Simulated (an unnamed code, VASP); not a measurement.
# Cross-check of Cs2V4O9 (P4_2/m) between VASP and the unnamed code, part 2 of 3

Aim: how closely do two programs agree when they are given the same cell, functional and k mesh? Of the first pair: The structure shown is the start of the unnamed-code relaxation below; VASP solves that cell, so the two are compared at the walk's first step.

VASP 6.6.1 and the unnamed code.

So far: The starting structure; the unnamed code: relaxation, LDA.

In doubt: warnings of the run leave room for a lower electronic state (step 2), so energies may not be the lowest and differences between runs may mislead.

## Step 3: VASP: single point, LDA, start cell, pair 1

Level of this step: LDA, spin-polarised from a ferromagnetic start; plane waves and PAW (Cs_sv, V_sv, O) (VASP).

The same cell, functional (in two slightly different forms), mesh and smearing now go to VASP, with its own data sets.

Lines of VASP's logs that name or quote its potential files are left out.

INCAR reads:

```
SYSTEM = Cs2V4O9
PREC = Accurate
ENCUT = 520
EDIFF = 1E-06
NELM = 200
ISMEAR = -1
SIGMA = 0.05
LREAL = .FALSE.
ALGO = Normal
GGA = PW92
NBANDS = 148
ISPIN = 2
MAGMOM = -0 -0 -0 -0 0.64 0.64 0.64 0.64 0.64 0.64 0.64 0.64 -0.03 -0.03 -0.03 0.01 0.01 -0.03 0.01 -0.03 0.01 -0.03 0.01 0.01 0.01 0.01 -0.03 0.01 -0.03 0.01
LASPH = .TRUE.
LMAXMIX = 4
LORBIT = 11
LWAVE = .FALSE.
LCHARG = .FALSE.
ISIF = 2
GGA_COMPAT = .FALSE.
KPAR = 4
```

POSCAR reads:

```
Cs2V4O9
1.0
    5.7315590000      0.0000000000      0.0000000000
    0.0000000000      5.7315590000      0.0000000000
    0.0000000000      0.0000000000     15.2721540000
Cs V O
4 8 18
Direct
    0.7302254936      0.7476051455      0.5000000000
    0.7476051455      0.2697746808      0.0000000000
    0.2697746808      0.2523950290      0.5000000000
    0.2523950290      0.7302254936      0.0000000000
    0.2875671349      0.1470642630      0.7979197630
    0.1470642630      0.7124330396      0.7020802370
    0.7124330396      0.8529359116      0.7979197630
    0.2875671349      0.1470642630      0.2020802371
    0.1470642630      0.7124330396      0.2979197630
    0.8529359116      0.2875671349      0.2979197630
    0.8529359116      0.2875671349      0.7020802370
    0.7124330396      0.8529359116      0.2020802371
    0.7666895692      0.7774222510      0.8997927699
    0.7774222510      0.2333106054      0.6002072301
    0.2225779234      0.7666895692      0.6002072301
    0.1811781926      0.3799098116      0.2841512239
    0.6200903628      0.1811781926      0.2158487761
    0.7774222510      0.2333106054      0.3997927699
    0.8188219820      0.6200903628      0.7158487761
    0.2333106054      0.2225779234      0.8997927699
    0.3799098116      0.8188219820      0.2158487761
    0.2333106054      0.2225779234      0.1002072301
    0.3799098116      0.8188219820      0.7841512239
    0.1811781926      0.3799098116      0.7158487761
    0.0000000873      0.0000000873      0.7500000000
    0.6200903628      0.1811781926      0.7841512239
    0.7666895692      0.7774222510      0.1002072301
    0.8188219820      0.6200903628      0.2841512239
    0.2225779234      0.7666895692      0.3997927699
    0.0000000873      0.0000000873      0.2500000000
```

KPOINTS reads:

```
Automatic mesh
0
Gamma
7 7 3
0 0 0
```

PAW data sets: Cs_sv, V_sv and O (LDA family, release 64).

Command:

```sh
> mpirun -np 4 vasp_std
```

Numbers of over 12 decimals in the logs are rounded to 6 here.

What it wrote:

```text
[banner, memory and clock lines left out]
running    4 mpi-ranks, on    1 nodes
 distrk:  each k-point on    1 cores,    4 groups
 distr:  one band on    1 cores,    1 groups

 POSCAR found type information on POSCAR CsV O
 POSCAR found :  3 types and      30 ions
|                                                                             |
|               ----> ADVICE to this user running VASP <----                  |
|                                                                             |
|     You have a (more or less) 'large supercell' and for larger cells it     |
|     might be more efficient to use real-space projection operators.         |
|     Therefore, try LREAL= Auto in the INCAR file.                           |
|     Mind: For very accurate calculation, you might also keep the            |
|     reciprocal projection scheme (i.e. LREAL=.FALSE.).                      |
|                                                                             |

|                                                                             |
|               ----> ADVICE to this user running VASP <----                  |
|                                                                             |
|     You enforced a specific xc type in the INCAR file but a different       |
|     [... a line on the potential file left out ...]
|     I HOPE YOU KNOW WHAT YOU ARE DOING!                                     |
|                                                                             |

 LDA part: xc-table for (Slater(with rela. corr.)+PW92), standard interpolation
 POSCAR, INCAR and KPOINTS ok, starting setup
 FFT: planning ... GRIDC
 FFT: planning ... GRID_SOFT
 FFT: planning ... GRID
 WAVECAR not read
 entering main loop
       N       E                     dE             d eps       ncg     rms          rms(c)
DAV:   1     0.321051395480E+04    0.32105E+04   -0.13567E+05 17008   0.165E+03
DAV:   2     0.110859776982E+03   -0.30997E+04   -0.29910E+04 17304   0.472E+02
DAV:   3    -0.305619264706E+03   -0.41648E+03   -0.41295E+03 17612   0.173E+02
DAV:   4    -0.320851103842E+03   -0.15232E+02   -0.15014E+02 18312   0.337E+01
DAV:   5    -0.321309476512E+03   -0.45837E+00   -0.44621E+00 18824   0.552E+00    0.110E+02
DAV:   6    -0.287242242949E+03    0.34067E+02   -0.69447E+02 21064   0.935E+01    0.644E+01
DAV:   7    -0.280647087847E+03    0.65952E+01   -0.61329E+02 20408   0.109E+02    0.575E+01
DAV:   8    -0.264355495263E+03    0.16292E+02   -0.57722E+01 18348   0.267E+01    0.271E+01
DAV:   9    -0.255671327269E+03    0.86842E+01   -0.24078E+01 21312   0.174E+01    0.680E+00
DAV:  10    -0.255703679121E+03   -0.32352E-01   -0.50325E+00 19936   0.646E+00    0.552E+00
DAV:  11    -0.255699410496E+03    0.42686E-02   -0.23719E-01 19384   0.159E+00    0.514E+00
DAV:  12    -0.255760773473E+03   -0.61363E-01   -0.81928E-02 19264   0.113E+00    0.416E+00
DAV:  13    -0.255763649665E+03   -0.28762E-02   -0.23324E-01 18544   0.153E+00    0.175E+00
DAV:  14    -0.255806478643E+03   -0.42829E-01   -0.29582E-01 19184   0.171E+00    0.156E+00
DAV:  15    -0.255803735644E+03    0.27430E-02   -0.66639E-02 19000   0.106E+00    0.992E-01
DAV:  16    -0.255822878331E+03   -0.19143E-01   -0.80188E-02 20296   0.922E-01    0.707E-01
DAV:  17    -0.255817110700E+03    0.57676E-02   -0.17165E-02 19120   0.535E-01    0.420E-01
DAV:  18    -0.255817433903E+03   -0.32320E-03   -0.75422E-03 20168   0.299E-01    0.418E-01
DAV:  19    -0.255818488096E+03   -0.10542E-02   -0.14370E-03 20288   0.156E-01    0.133E-01
DAV:  20    -0.255818617813E+03   -0.12972E-03   -0.53072E-04 20304   0.798E-02    0.554E-02
DAV:  21    -0.255818578070E+03    0.39742E-04   -0.15781E-04 18616   0.530E-02    0.234E-02
DAV:  22    -0.255818575770E+03    0.23005E-05   -0.40248E-05 19984   0.202E-02    0.764E-03
DAV:  23    -0.255818575437E+03    0.33261E-06   -0.98581E-06 15808   0.120E-02
   1 F= -.25581858E+03 E0= -.25581534E+03  d E =-.646918E-02  mag=     7.9836
```

Parts of OUTCAR (step 3):

```text
ion  position               nearest neighbor table
   1  0.730  0.748  0.500-
   2  0.748  0.270  0.000-
   3  0.270  0.252  0.500-
   4  0.252  0.730  0.000-
   5  0.288  0.147  0.798-  20 1.64  26 1.93  24 1.93  23 1.97  25 1.99
   6  0.147  0.712  0.702-  15 1.64  24 1.93  23 1.93  19 1.97  25 1.99
   7  0.712  0.853  0.798-  13 1.64  23 1.93  19 1.93  26 1.97  25 1.99
   8  0.288  0.147  0.202-  22 1.64  17 1.93  16 1.93  21 1.97  30 1.99
   9  0.147  0.712  0.298-  29 1.64  16 1.93  21 1.93  28 1.97  30 1.99
  10  0.853  0.288  0.298-  18 1.64  28 1.93  17 1.93  16 1.97  30 1.99
  11  0.853  0.288  0.702-  14 1.64  19 1.93  26 1.93  24 1.97  25 1.99
  12  0.712  0.853  0.202-  27 1.64  21 1.93  28 1.93  17 1.97  30 1.99
  13  0.767  0.777  0.900-   7 1.64
  14  0.777  0.233  0.600-  11 1.64
  15  0.223  0.767  0.600-   6 1.64
  16  0.181  0.380  0.284-   9 1.93   8 1.93  10 1.97
  17  0.620  0.181  0.216-   8 1.93  10 1.93  12 1.97
  18  0.777  0.233  0.400-  10 1.64
  19  0.819  0.620  0.716-  11 1.93   7 1.93   6 1.97
  20  0.233  0.223  0.900-   5 1.64
  21  0.380  0.819  0.216-  12 1.93   9 1.93   8 1.97
  22  0.233  0.223  0.100-   8 1.64
  23  0.380  0.819  0.784-   7 1.93   6 1.93   5 1.97
  24  0.181  0.380  0.716-   6 1.93   5 1.93  11 1.97
  25  0.000  0.000  0.750-   5 1.99  11 1.99   6 1.99   7 1.99
  26  0.620  0.181  0.784-   5 1.93  11 1.93   7 1.97
  27  0.767  0.777  0.100-  12 1.64
  28  0.819  0.620  0.284-  10 1.93  12 1.93   9 1.97
  29  0.223  0.767  0.400-   9 1.64
  30  0.000  0.000  0.250-   8 1.99  12 1.99  10 1.99   9 1.99

  LATTYP: Found a simple tetragonal cell.
 ALAT       =     5.7315590000
 C/A-ratio  =     2.6645724139

 Subroutine GETGRP returns: Found  8 space group operations
 (whereof  4 operations were pure point group operations)

The static configuration has the point symmetry C_2h.
 The point group associated with its full space group is C_4h.

 Found     26 irreducible k-points:

   k-points           NKPTS =     26   k-points in BZ     NKDIM =     26   number of bands    NBANDS=    148

   dimension x,y,z NGX =    48 NGY =   48 NGZ =  120
   dimension x,y,z NGXF=    96 NGYF=   96 NGZF=  240

   ENCUT  =  520.0 eV  38.22 Ry    6.18 a.u.  10.66 10.66 28.40*2*pi/ulx,y,z

   NELECT =     248.0000    total number of electrons

 k-points in reciprocal lattice and weights: Automatic mesh
   0.00000000  0.00000000  0.00000000       0.007
   0.14285714  0.00000000  0.00000000       0.027
   0.28571429  0.00000000  0.00000000       0.027
   0.42857143  0.00000000  0.00000000       0.027
   0.14285714  0.14285714  0.00000000       0.027
   0.28571429  0.14285714  0.00000000       0.027
  -0.28571429  0.14285714  0.00000000       0.027
   0.42857143  0.14285714  0.00000000       0.027
  -0.42857143  0.14285714  0.00000000       0.027
[...]
-0.42857143  0.28571429 -0.33333333       0.054
   0.42857143  0.42857143  0.33333333       0.054

 average (electrostatic) potential at core
       1 -46.7593       2 -46.7593       3 -46.7593       4 -46.7593       5 -78.5128
       6 -78.5128       7 -78.5128       8 -78.5128       9 -78.5128      10 -78.5128
      11 -78.5128      12 -78.5128      13 -73.6912      14 -73.6912      15 -73.6912
      16 -73.9236      17 -73.9236      18 -73.6912      19 -73.9237      20 -73.6912
      21 -73.9236      22 -73.6912      23 -73.9237      24 -73.9237      25 -74.3620
      26 -73.9237      27 -73.6912      28 -73.9236      29 -73.6912      30 -74.3620

 E-fermi :   3.8518

 spin component 1
 k-point     1 :       0.0000    0.0000    0.0000
  band No.  band energies     occupation
    ...
    124       3.1425      1.00000
    125       3.5266      0.99851
    126       3.5266      0.99851
    127       3.5405      0.99803
    128       3.5405      0.99803
    129       4.0939      0.00784
    130       4.1508      0.00252
    131       4.2372      0.00045
    132       4.2438      0.00039
    133       4.6802      0.00000
    ...

 k-point     2 :       0.1429    0.0000    0.0000
  band No.  band energies     occupation
    ...
    124       3.1270      1.00000
    125       3.4624      0.99959
    126       3.4759      0.99946
    127       3.5481      0.99771
    128       3.5607      0.99705
[...]
132       4.2833      0.00018
    133       4.5493      0.00000
    ...

 k-point     6 :       0.2857    0.1429    0.0000
  band No.  band energies     occupation
    ...
    124       3.1107      1.00000
    125       3.3584      0.99995
    126       3.3767      0.99993
    127       3.5457      0.99781
    128       3.5623      0.99695
    129       4.2473      0.00037
    130       4.2708      0.00023
    131       4.2892      0.00016
    132       4.3142      0.00010
    133       4.4516      0.00001
    ...

 spin component 2
 k-point     1 :       0.0000    0.0000    0.0000
  band No.  band energies     occupation
    ...
    116      -0.0888      1.00000
    117       0.1128      1.00000
    118       0.1128      1.00000
    119       0.1155      1.00000
    120       0.1155      1.00000
    121       4.0790      0.01052
    122       4.0884      0.00873
    123       4.3251      0.00008
    124       4.3280      0.00007
    125       4.6360      0.00000
    ...

 k-point     2 :       0.1429    0.0000    0.0000
  band No.  band energies     occupation
    ...
    116      -0.1201      1.00000
    117       0.1092      1.00000
    118       0.1115      1.00000
    119       0.1343      1.00000
    120       0.1629      1.00000
    121       4.0826      0.00979
    122       4.0951      0.00764
    123       4.3191      0.00009
    124       4.3274      0.00007
    125       4.5479      0.00000
    ...

 k-point     3 :       0.2857    0.0000    0.0000
  band No.  band energies     occupation
    ...
    116      -0.1533      1.00000
    117       0.1116      1.00000
    118       0.1182      1.00000
    119       0.1843      1.00000
    120       0.2370      1.00000
    121       4.0915      0.00822
    122       4.1059      0.00617
    123       4.2834      0.00018
    124       4.3225      0.00008
    125       4.4571      0.00001
    ...

  Total      -17.7854203    -17.7854203    -16.4396675      0.0000000      0.0000000      0.0000000
  in kB      -56.7974561    -56.7974561    -52.4998160      0.0000000      0.0000000      0.0000000
  external PRESSURE =     -55.3649094 kB  Pullay stress =       0.0000000 kB

  energy-cutoff  :      520.00
  volume of cell :      501.70
      direct lattice vectors                 reciprocal lattice vectors
     5.731559000  0.000000000  0.000000000     0.174472600  0.000000000  0.000000000
     0.000000000  5.731559000  0.000000000     0.000000000  0.174472600  0.000000000
     0.000000000  0.000000000 15.272154000     0.000000000  0.000000000  0.065478648

 POSITION                                       TOTAL-FORCE (eV/Angst)
 -----------------------------------------------------------------------------------
      4.18533      4.28494      7.63608         0.047020      0.024778      0.000000
      4.28494      1.54623      0.00000         0.024778     -0.047020      0.000000
      1.54623      1.44662      7.63608        -0.047020     -0.024778      0.000000
      1.44662      4.18533      0.00000        -0.024778      0.047020      0.000000
      1.64821      0.84291     12.18595         0.109016      0.028659     -0.083161
      0.84291      4.08335     10.72228         0.028659     -0.109016      0.083161
      4.08335      4.88865     12.18595        -0.109016     -0.028659     -0.083161
      1.64821      0.84291      3.08620         0.109016      0.028659      0.083161
      0.84291      4.08335      4.54988         0.028659     -0.109016     -0.083161
      4.88865      1.64821      4.54988        -0.028659      0.109016     -0.083161
      4.88865      1.64821     10.72228        -0.028659      0.109016      0.083161
      4.08335      4.88865      3.08620        -0.109016     -0.028659      0.083161
      4.39433      4.45584     13.74177        -0.071446      0.150533     -0.396890
      4.45584      1.33723      9.16646         0.150533      0.071446      0.396890
      1.27572      4.39433      9.16646        -0.150533     -0.071446      0.396890
      1.03843      2.17748      4.33960        -0.266080      0.063725     -0.166855
      3.55408      1.03843      3.29648        -0.063725     -0.266080      0.166855
      4.45584      1.33723      6.10570         0.150533      0.071446     -0.396890
      4.69313      3.55408     10.93255         0.266080     -0.063725      0.166855
      1.33723      1.27572     13.74177         0.071446     -0.150533     -0.396890
      2.17748      4.69313      3.29648         0.063725      0.266080      0.166855
      1.33723      1.27572      1.53038         0.071446     -0.150533      0.396890
      2.17748      4.69313     11.97568         0.063725      0.266080     -0.166855
      1.03843      2.17748     10.93255        -0.266080      0.063725      0.166855
      0.00000      0.00000     11.45412         0.000000      0.000000      0.000000
      3.55408      1.03843     11.97568        -0.063725     -0.266080     -0.166855
      4.39433      4.45584      1.53038        -0.071446      0.150533      0.396890
      4.69313      3.55408      4.33960         0.266080     -0.063725     -0.166855
      1.27572      4.39433      6.10570        -0.150533     -0.071446     -0.396890
      0.00000      0.00000      3.81804         0.000000      0.000000      0.000000
 -----------------------------------------------------------------------------------
    total drift:                               -0.018180     -0.005621     -0.000007

  FREE ENERGIE OF THE ION-ELECTRON SYSTEM (eV)
  ---------------------------------------------------
  free  energy   TOTEN  =      -255.8185754373 eV

  energy  without entropy=     -255.8121062577  energy(sigma->0) =     -255.81534085

 total charge
# of ion       s       p       d       tot
------------------------------------------
    1        1.827   4.686   0.028   6.541
    2        1.827   4.686   0.028   6.541
    3        1.827   4.686   0.028   6.541
    4        1.827   4.686   0.028   6.541
    5        2.311   6.328   3.202  11.841
    6        2.311   6.328   3.202  11.841
    7        2.311   6.328   3.202  11.841
    8        2.311   6.328   3.202  11.841
    9        2.311   6.328   3.202  11.841
   10        2.311   6.328   3.202  11.841
   11        2.311   6.328   3.202  11.841
   12        2.311   6.328   3.202  11.841
   13        1.583   3.370   0.000   4.953
   14        1.583   3.370   0.000   4.953
   15        1.583   3.370   0.000   4.953
   16        1.552   3.460   0.000   5.012
   17        1.552   3.460   0.000   5.012
   18        1.583   3.370   0.000   4.953
   19        1.552   3.460   0.000   5.012
   20        1.583   3.370   0.000   4.953
   21        1.552   3.460   0.000   5.012
   22        1.583   3.370   0.000   4.953
   23        1.552   3.460   0.000   5.012
   24        1.552   3.460   0.000   5.012
   25        1.549   3.507   0.000   5.056
   26        1.552   3.460   0.000   5.012
   27        1.583   3.370   0.000   4.953
   28        1.552   3.460   0.000   5.012
   29        1.583   3.370   0.000   4.953
   30        1.549   3.507   0.000   5.056
--------------------------------------------------
tot         53.978 131.021  25.733 210.731

 magnetization (x)
# of ion       s       p       d       tot
------------------------------------------
    1       -0.000  -0.001   0.000  -0.001
    2       -0.000  -0.001   0.000  -0.001
    3       -0.000  -0.001   0.000  -0.001
    4       -0.000  -0.001   0.000  -0.001
    5        0.012   0.008   0.953   0.974
    6        0.012   0.008   0.953   0.974
    7        0.012   0.008   0.953   0.974
    8        0.012   0.008   0.953   0.974
    9        0.012   0.008   0.953   0.974
   10        0.012   0.008   0.953   0.974
   11        0.012   0.008   0.953   0.974
   12        0.012   0.008   0.953   0.974
   13       -0.001  -0.044   0.000  -0.044
   14       -0.001  -0.044   0.000  -0.044
   15       -0.001  -0.044   0.000  -0.044
   16       -0.002  -0.005   0.000  -0.007
   17       -0.002  -0.005   0.000  -0.007
   18       -0.001  -0.044   0.000  -0.044
   19       -0.002  -0.005   0.000  -0.007
   20       -0.001  -0.044   0.000  -0.044
   21       -0.002  -0.005   0.000  -0.007
   22       -0.001  -0.044   0.000  -0.044
   23       -0.002  -0.005   0.000  -0.007
   24       -0.002  -0.005   0.000  -0.007
   25       -0.001  -0.006   0.000  -0.007
   26       -0.002  -0.005   0.000  -0.007
   27       -0.001  -0.044   0.000  -0.044
   28       -0.002  -0.005   0.000  -0.007
   29       -0.001  -0.044   0.000  -0.044
   30       -0.001  -0.006   0.000  -0.007
--------------------------------------------------
tot          0.078  -0.344   7.629   7.363

[... 3 further parts left out ...]
```

The run ends at a pressure of -5.54 GPa, with forces up to 0.43 eV/Å.

## Step 4: Comparison

Known differences besides the potentials themselves: VASP starts from the moments at which the unnamed code ended; the cutoff is 420 eV in the unnamed code and 520 eV in VASP; VASP's log shows a relativistic correction to its local exchange, the unnamed code's none. Total energies have different zeros and are not compared.

Forces on 7 of the 30 atoms, those with the largest forces and the largest differences (eV/Å; atoms numbered as in POSCAR):

```
atom         unnamed x, y, z            VASP x, y, z
 O13   -0.150, 0.261, -0.783   -0.071, 0.151, -0.397
 O14     0.261, 0.150, 0.783     0.151, 0.071, 0.397
 O15   -0.261, -0.150, 0.783   -0.151, -0.071, 0.397
 O20   0.150, -0.261, -0.783   0.071, -0.151, -0.397
 O22    0.150, -0.261, 0.783    0.071, -0.151, 0.397
 O27    -0.150, 0.261, 0.783    -0.071, 0.151, 0.397
 O29  -0.261, -0.150, -0.783  -0.151, -0.071, -0.397
```

The forces differ by 161 meV/Å r.m.s., which is 97.4 % of the r.m.s. force of 0.166 eV/Å (both taken over all components). Moments aren't recorded for both runs of this pair, so they may hold unlike magnetic states.

## Step 5: unnamed code: relaxation, LDA

This run makes the geometry at which the two programs are then compared. The cell compared in this pair holds 463.09 Å³, against 501.70 Å³ for the pair before.

The structure compared here is the end of the unnamed-code relaxation.

This is the run of step 2 again, met here at its other cell.

[end of part 2 of 3]

[Lines on the potential files, build, host, timing and source positions are cut from VASP's logs without a mark.]

[Logs are printed without paths, hosts, clocks, repeated set-up lines and the standing remarks that a program may print on its own settings, such as how far it seeks lower states.]

[Hosts, paths, dates, database ids (printed as entryN), source tags and the programs' standing remarks are cut or masked in the printed files.]

[VASP runs that did not converge can be left out without a line of their own.]
